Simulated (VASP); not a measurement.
# SrMg2 (Fd-3m) in VASP: notebook

Aim: see how the results for SrMg2 move with the level of theory and the settings. Levels: PBEsol+D3(BJ), LDA, PBEsol. Tasks: single point, relaxation of cell and atoms.

Everything below comes from runs of VASP 6.6.1. Logs are shortened: lines on timing, memory, paths and dates and some standing lists are left out, and cuts for length are marked.

### 1 The cell of the first run

The structure is cubic, space group Fd-3m (No. 227). Conventional cell: a = 8.849 Å, b = 8.849 Å, c = 8.849 Å, α = 90.00°, β = 90.00°, γ = 90.00°. Sr (site symmetry -43m) has 12 Mg at 3.67 Å and 4 Sr at 3.83 Å within 4.8 Å. Within 4.1 Å of Mg (site symmetry -3m) lie 6 Mg at 3.13 Å and 6 Sr at 3.67 Å.

### 2 Single point, PBEsol+D3(BJ)

File INCAR:

```
SYSTEM = SrMg2
PREC = Accurate
ENCUT = 520
EDIFF = 1E-6
ISMEAR = 1
SIGMA = 0.1
LREAL = .FALSE.
LASPH = .TRUE.
NELM = 100
ALGO = Normal
ISIF = 2
LWAVE = .FALSE.
LCHARG = .FALSE.
GGA = PS
IVDW = 12
NBANDS = 23
```

File KPOINTS:

```
Automatic mesh
0
G
  4 4 4
  0 0 0
```

File POSCAR:

```
SrMg2
1.0
    0.0000000000      4.4243497015      4.4243497015
    4.4243497015      0.0000000000      4.4243497015
    4.4243497015      4.4243497015      0.0000000000
Sr Mg
2 4
Direct
    0.5000000000      0.5000000000      0.5000000000
    0.7500000000      0.7500000000      0.7500000000
    0.1250000000      0.1250000000      0.6250000000
    0.1250000000      0.6250000000      0.1250000000
    0.6250000000      0.1250000000      0.1250000000
    0.1250000000      0.1250000000      0.1250000000
```

Potentials or basis: VASP PAW PBE potentials, release 64 (Sr_sv, Mg).

Run with:

```bash
> cat potpaw_PBE.64/Sr_sv/POTCAR potpaw_PBE.64/Mg/POTCAR > POTCAR
> mpirun -np 1 vasp_std > vasp.out
```

OUTCAR:

```text
SYSTEM = SrMg2
   PREC = Accurate
   ENCUT = 520
   EDIFF = 1E-6
   ISMEAR = 1
   LREAL = .FALSE.
   LASPH = .TRUE.
   NELM = 100
   ISIF = 2
   GGA = PS
   IVDW = 12
 IVDW          = 12

 ion  position               nearest neighbor table
   1  0.500  0.500  0.500-   3 3.67   3 3.67   6 3.67   4 3.67   5 3.67   6 3.67   4 3.67   5 3.67
                             6 3.67   3 3.67   4 3.67   5 3.67   2 3.83   2 3.83   2 3.83   2 3.83
   2  0.750  0.750  0.750-   3 3.67   3 3.67   5 3.67   6 3.67   3 3.67   5 3.67   6 3.67   4 3.67
                             4 3.67   6 3.67   5 3.67   4 3.67   1 3.83   1 3.83   1 3.83   1 3.83
   3  0.125  0.125  0.625-   6 3.13   4 3.13   5 3.13   6 3.13   4 3.13   5 3.13   1 3.67   2 3.67
                             1 3.67   2 3.67   1 3.67   2 3.67
   4  0.125  0.625  0.125-   6 3.13   3 3.13   3 3.13   5 3.13   6 3.13   5 3.13   1 3.67   2 3.67
                             1 3.67   2 3.67   1 3.67   2 3.67
   5  0.625  0.125  0.125-   6 3.13   3 3.13   4 3.13   3 3.13   4 3.13   6 3.13   2 3.67   1 3.67
                             2 3.67   1 3.67   1 3.67   2 3.67
   6  0.125  0.125  0.125-   3 3.13   4 3.13   5 3.13   3 3.13   4 3.13   5 3.13   1 3.67   2 3.67
                             1 3.67   2 3.67   1 3.67   2 3.67

  LATTYP: Found a face centered cubic cell.
 ALAT       =     8.8486994030

  Lattice vectors:

 A1 = (   0.0000000000,   4.4243497015,   4.4243497015)
 A2 = (   4.4243497015,   0.0000000000,   4.4243497015)
 A3 = (   4.4243497015,   4.4243497015,   0.0000000000)

Analysis of symmetry for initial positions (statically):
=====================================================================
 Subroutine PRICEL returns:
 Original cell was already a primitive cell.

 Routine SETGRP: Setting up the symmetry group for a
 face centered cubic supercell.

 Subroutine GETGRP returns: Found 48 space group operations
 (whereof 24 operations were pure point group operations)
 out of a pool of 48 trial point group operations.

The static configuration has the point symmetry T_d .
 The point group associated with its full space group is O_h .

Analysis of symmetry for dynamics (positions and initial velocities):
=====================================================================
 Subroutine PRICEL returns:
 Original cell was already a primitive cell.

 Routine SETGRP: Setting up the symmetry group for a
 face centered cubic supercell.

 Subroutine GETGRP returns: Found 48 space group operations
 (whereof 24 operations were pure point group operations)
 out of a pool of 48 trial point group operations.

The dynamic configuration has the point symmetry T_d .
 The point group associated with its full space group is O_h .

 Subroutine INISYM returns: Found 48 space group operations
 (whereof 24 operations are pure point group operations),
 and found     1 'primitive' translations

----------------------------------------------------------------------------------------

                                     Primitive cell

  volume of cell :     173.2121

  direct lattice vectors                    reciprocal lattice vectors
     0.000000000  4.424349701  4.424349701    -0.113010958  0.113010958  0.113010958
     4.424349701  0.000000000  4.424349701     0.113010958 -0.113010958  0.113010958
     4.424349701  4.424349701  0.000000000     0.113010958  0.113010958 -0.113010958

  length of vectors
     6.256975353  6.256975353  6.256975353     0.195740722  0.195740722  0.195740722

  position of ions in fractional coordinates (direct lattice)
     0.500000000  0.500000000  0.500000000
     0.750000000  0.750000000  0.750000000
     0.125000000  0.125000000  0.625000000
     0.125000000  0.625000000  0.125000000
     0.625000000  0.125000000  0.125000000
     0.125000000  0.125000000  0.125000000

  ion indices of the primitive-cell ions
   primitive index   ion index
                 1           1
                 2           2
                 3           3
                 4           4
                 5           5
                 6           6

----------------------------------------------------------------------------------------

 KPOINTS: Automatic mesh

Automatic generation of k-mesh.
 Grid dimensions read from file:
 generate k-points for:    4    4    4

 Generating k-lattice:

  Cartesian coordinates                     Fractional coordinates (reciprocal lattice)
    -0.028252740  0.028252740  0.028252740     0.250000000  0.000000000  0.000000000
     0.028252740 -0.028252740  0.028252740     0.000000000  0.250000000  0.000000000
     0.028252740  0.028252740 -0.028252740     0.000000000  0.000000000  0.250000000

  Length of vectors
     0.048935180  0.048935180  0.048935180

  Shift w.r.t. Gamma in fractional coordinates (k-lattice)
     0.000000000  0.000000000  0.000000000

 Subroutine IBZKPT returns following result:
 ===========================================

 Found      8 irreducible k-points:

 Following reciprocal coordinates:
            Coordinates               Weight
  0.000000  0.000000  0.000000      1.000000
  0.250000  0.000000  0.000000      8.000000
  0.500000  0.000000  0.000000      4.000000
  0.250000  0.250000  0.000000      6.000000
  0.500000  0.250000  0.000000     24.000000
 -0.250000  0.250000  0.000000     12.000000
  0.500000  0.500000  0.000000      3.000000
 -0.250000  0.500000  0.250000      6.000000
   k-points           NKPTS =      8   k-points in BZ     NKDIM =      8   number of bands    NBANDS=     23
   number of dos      NEDOS =    301   number of ions     NIONS =      6
   total plane-waves  NPLWV = 110592
   dimension x,y,z NGX =    48 NGY =   48 NGZ =   48
   dimension x,y,z NGXF=    96 NGYF=   96 NGZF=   96
   ions per type =               2   4
   NGX,Y,Z   is equivalent  to a cutoff of  12.75, 12.75, 12.75 a.u.
   NGXF,Y,Z  is equivalent  to a cutoff of  25.51, 25.51, 25.51 a.u.
 SYSTEM =  SrMg2
   PREC   = accura    normal or accurate (medium, high low for compatibility)
   ISTART =      0    job   : 0-new  1-cont  2-samecut
   ICHARG =      2    charge: 1-file 2-atom 10-const
   ISPIN  =      1    spin polarized calculation?
   LNONCOLLINEAR =      F non collinear calculations
   LSORBIT =      F    spin-orbit coupling
   LASPH  =      T    aspherical Exc in radial PAW
   ENCUT  =  520.0 eV  38.22 Ry    6.18 a.u.  11.63 11.63 11.63*2*pi/ulx,y,z
   NELM   =    100;   NELMIN=  2; NELMDL= -5     # of ELM steps
   EDIFF  = 0.1E-05   stopping-criterion for ELM
   LREAL  =      F    real-space projection
   EDIFFG = 0.1E-04   stopping-criterion for IOM
   NSW    =      0    number of steps for IOM
   IBRION =     -1    ionic relax: 0-MD 1-quasi-New 2-CG
   NFREE  =      0    steps in history (QN), initial steepest desc. (CG)
   ISIF   =      2    stress and relaxation
   ISYM   =      2    0-nonsym 1-usesym 2-fastsym
   POTIM  = 0.5000    time-step for ionic-motion
   TEBEG  =    0.0;   TEEND  =   0.0 temperature during run
   PSTRESS=    0.0 pullay stress
   NELECT =      28.0000    total number of electrons
   NUPDOWN=      -1.0000    fix difference up-down
   EMIN   =  10.00;   EMAX   =-10.00  energy-range for DOS
   EFERMI =   0.00;   METHOD = LEGACY
   ISMEAR =     1;   SIGMA  =   0.10  broadening in eV -4-tet -1-fermi 0-gaus
   EFERMI_NEDOS =   21; number of points for ismear=-14 and -15
   IALGO  =     38    algorithm
   IMIX   =      4    mixing-type and parameters
     AMIX     =   0.40;   BMIX     =  1.00
     AMIX_MAG =   1.60;   BMIX_MAG =  1.00
  volume/ion in A,a.u.               =      28.87       194.82
  Fermi-wavevector in a.u.,A,eV,Ry     =   0.891801  1.685260 10.820842  0.795309
  Thomas-Fermi vector in A             =   2.013668
   LORBIT       =      0    0 simple, 1 ext, 2 COOP (PROOUT), +10 PAW based schemes
   GGA     = PS    functional components
   LHFCALC =     F    Hartree Fock is set to
   AEXX    =    0.0000 exact exchange contribution
   IVDW    =    12    specifies the selected vdW correction
   LEPSILON=     F    determine dielectric tensor
   LRPA    =     F    only Hartree local field effects (RPA)
 non-spin polarized calculation
 Methfessel and Paxton  Order N= 1 SIGMA  =   0.10
  energy-cutoff  :      520.00
  volume of cell :      173.21
 maximum number of plane-waves:      4720
 NGX is ok and might be reduce to    48
   NGX = 23   NGY = 23   NGZ = 23

 number of electron      28.0000000 magnetization

 Free energy of the ion-electron system (eV)
  ---------------------------------------------------
  ext. energy  EPLUGINS =         0.00000000
  ---------------------------------------------------
  free energy    TOTEN  =       -11.09954469 eV

  energy without entropy =      -11.08498405  energy(sigma->0) =      -11.09469114

 E-fermi :   2.4775     XC(G=0):  -8.4867

 val. band max:        2.4479024773   @ k =  -0.2500   0.2500   0.0000
 cond. band min:       2.4892635867   @ k =   0.5000   0.2500   0.0000
 fundamental gap:      0.0413611094
 Fermi energy:         2.4774883115

 k-point     1 :       0.0000    0.0000    0.0000
  band No.  band energies     occupation
      1     -33.2625      2.00000
      2     -33.2218      2.00000
      3     -15.3895      2.00000
      4     -15.3895      2.00000
      5     -15.3895      2.00000
      6     -15.2323      2.00000
[... 15 lines left out ...]
     22       5.4950      0.00000
     23       7.0448      0.00000

 k-point     2 :       0.2500    0.0000    0.0000
  band No.  band energies     occupation
      1     -33.2582      2.00000
      2     -33.2261      2.00000
      3     -15.3997      2.00000
      4     -15.3997      2.00000
      5     -15.3911      2.00000
      6     -15.2344      2.00000
[... 15 lines left out ...]
     22       5.6963      0.00000
     23       6.2507      0.00000
[... 128 lines left out ...]
     22       4.7660      0.00000
     23       7.2495      0.00000

 k-point     8 :      -0.2500    0.5000    0.2500
  band No.  band energies     occupation
      1     -33.2422      2.00000
      2     -33.2422      2.00000
      3     -15.4300      2.00000
      4     -15.4300      2.00000
      5     -15.3134      2.00000
      6     -15.3134      2.00000
[... 15 lines left out ...]
     22       5.6036      0.00000
     23       6.6915      0.00000

------------------------ aborting loop because EDIFF is reached ----------------------------------------

 Edisp (eV)   -1.66415

 E8    (eV) :    -1.1794

  FORCE on cell =-STRESS in cart. coord.  units (eV):
  Direction    XX          YY          ZZ          XY          YZ          ZX
  --------------------------------------------------------------------------------------
  -------------------------------------------------------------------------------------
  Total       0.02116     0.02116     0.02116    -0.00000     0.00000    -0.00000
  in kB       0.19569     0.19569     0.19569    -0.00000     0.00000    -0.00000
  external pressure =        0.20 kB  Pullay stress =        0.00 kB

 VOLUME and BASIS-vectors are now :
 -----------------------------------------------------------------------------
  energy-cutoff  :      520.00
  volume of cell :      173.21
      direct lattice vectors                 reciprocal lattice vectors
     0.000000000  4.424349701  4.424349701    -0.113010958  0.113010958  0.113010958
     4.424349701  0.000000000  4.424349701     0.113010958 -0.113010958  0.113010958
     4.424349701  4.424349701  0.000000000     0.113010958  0.113010958 -0.113010958

 POSITION                                       TOTAL-FORCE (eV/Angst)
 -----------------------------------------------------------------------------------
      4.42435      4.42435      4.42435        -0.000000     -0.000000     -0.000000
      6.63652      6.63652      6.63652         0.000000      0.000000      0.000000
      3.31826      3.31826      1.10609        -0.000000     -0.000000      0.000000
      3.31826      1.10609      3.31826        -0.000000     -0.000000      0.000000
      1.10609      3.31826      3.31826        -0.000000     -0.000000      0.000000
      1.10609      1.10609      1.10609        -0.000000     -0.000000      0.000000
 -----------------------------------------------------------------------------------
    total drift:                               -0.000000     -0.000000     -0.000000

  FREE ENERGIE OF THE ION-ELECTRON SYSTEM (eV)
  ---------------------------------------------------
  free  energy   TOTEN  =       -12.7636983434 eV

  energy  without entropy=      -12.7491377048  energy(sigma->0) =      -12.75884480
```

Run time: 26 s. Hardware: 1 thread of Intel Xeon Platinum 8488C (Sapphire Rapids), shared host; peak memory 0.32 GiB.

What came out:

```yaml
Free_energy: -12.7637 eV
Pressure: 0.0 GPa
Band_gap_on_the_k_mesh: zero (bands 14 and 15 overlap by 0.56 eV)
Dispersion_energy_per_atom: -0.277 eV
```

Levels at points of the mesh, in eV from the Fermi level:
```
           k point  band 10  band 11  band 12  band 13  band 14  band 15  band 16  band 17  band 18  band 19
(0.00, 0.00, 0.00)    -1.10    -0.57    -0.57    -0.57    -0.55    -0.55    -0.55    -0.25    -0.25     1.32
(0.50, 0.00, 0.00)    -3.97    -1.48    -1.48    -1.21    -0.06    -0.06     0.59     1.06     1.06     2.75
(0.50, 0.50, 0.00)    -4.08    -1.65    -1.65    -1.61    -1.61     1.40     1.40     1.79     1.79     2.17
```

Caveat: the PAW data sets were made with another functional, which shifts forces and pressure a little.

### 3 Single point, LDA

This run uses another cell than the first one, of 29.09 Å³/atom.

INCAR, as its differences from that of step 2:

```diff
@@ -8,3 +8,3 @@
 LASPH = .TRUE.
-NELM = 100
+NELM = 80
 ALGO = Normal
@@ -13,4 +13,2 @@
 LCHARG = .FALSE.
-GGA = PS
-IVDW = 12
 NBANDS = 23
```

File KPOINTS:

```
regular mesh
0
G
  4 4 4
  0 0 0
```

POSCAR, as its differences from that of step 2:

```diff
@@ -2,5 +2,5 @@
 1.0
-    0.0000000000      4.4243497015      4.4243497015
-    4.4243497015      0.0000000000      4.4243497015
-    4.4243497015      4.4243497015      0.0000000000
+    0.0000000000      4.4357534725      4.4357534725
+    4.4357534725      0.0000000000      4.4357534725
+    4.4357534725      4.4357534725      0.0000000000
 Sr Mg
```

Potentials or basis: VASP PAW LDA potentials, release 64 (Sr_sv, Mg).

Run with:

```bash
> cat potpaw_LDA.64/Sr_sv/POTCAR potpaw_LDA.64/Mg/POTCAR > POTCAR
> mpirun -np 1 vasp_std > vasp.out
```

Run time: 22 s. Hardware: 1 thread of Intel Xeon Platinum 8488C (Sapphire Rapids), shared host; peak memory 0.26 GiB.

It converged, with:

- Free energy: -11.7794 eV
- Pressure: -0.3 GPa
- Band gap on the k mesh: zero (bands 14 and 15 overlap by 0.56 eV)

Levels at points of the mesh, in eV from the Fermi level:
```csv
k point,band 10,band 11,band 12,band 13,band 14,band 15,band 16,band 17,band 18,band 19
"(0.00, 0.00, 0.00)",-1.08,-0.60,-0.60,-0.60,-0.55,-0.55,-0.55,-0.26,-0.26,1.26
"(0.50, 0.00, 0.00)",-3.96,-1.50,-1.50,-1.21,-0.04,-0.04,0.55,1.02,1.02,2.72
"(0.50, 0.50, 0.00)",-4.08,-1.64,-1.64,-1.62,-1.62,1.37,1.37,1.72,1.72,2.14
```

[end of part 1 of 2]

The gap in the log of VASP goes by the Fermi energy; the results here count the filled bands.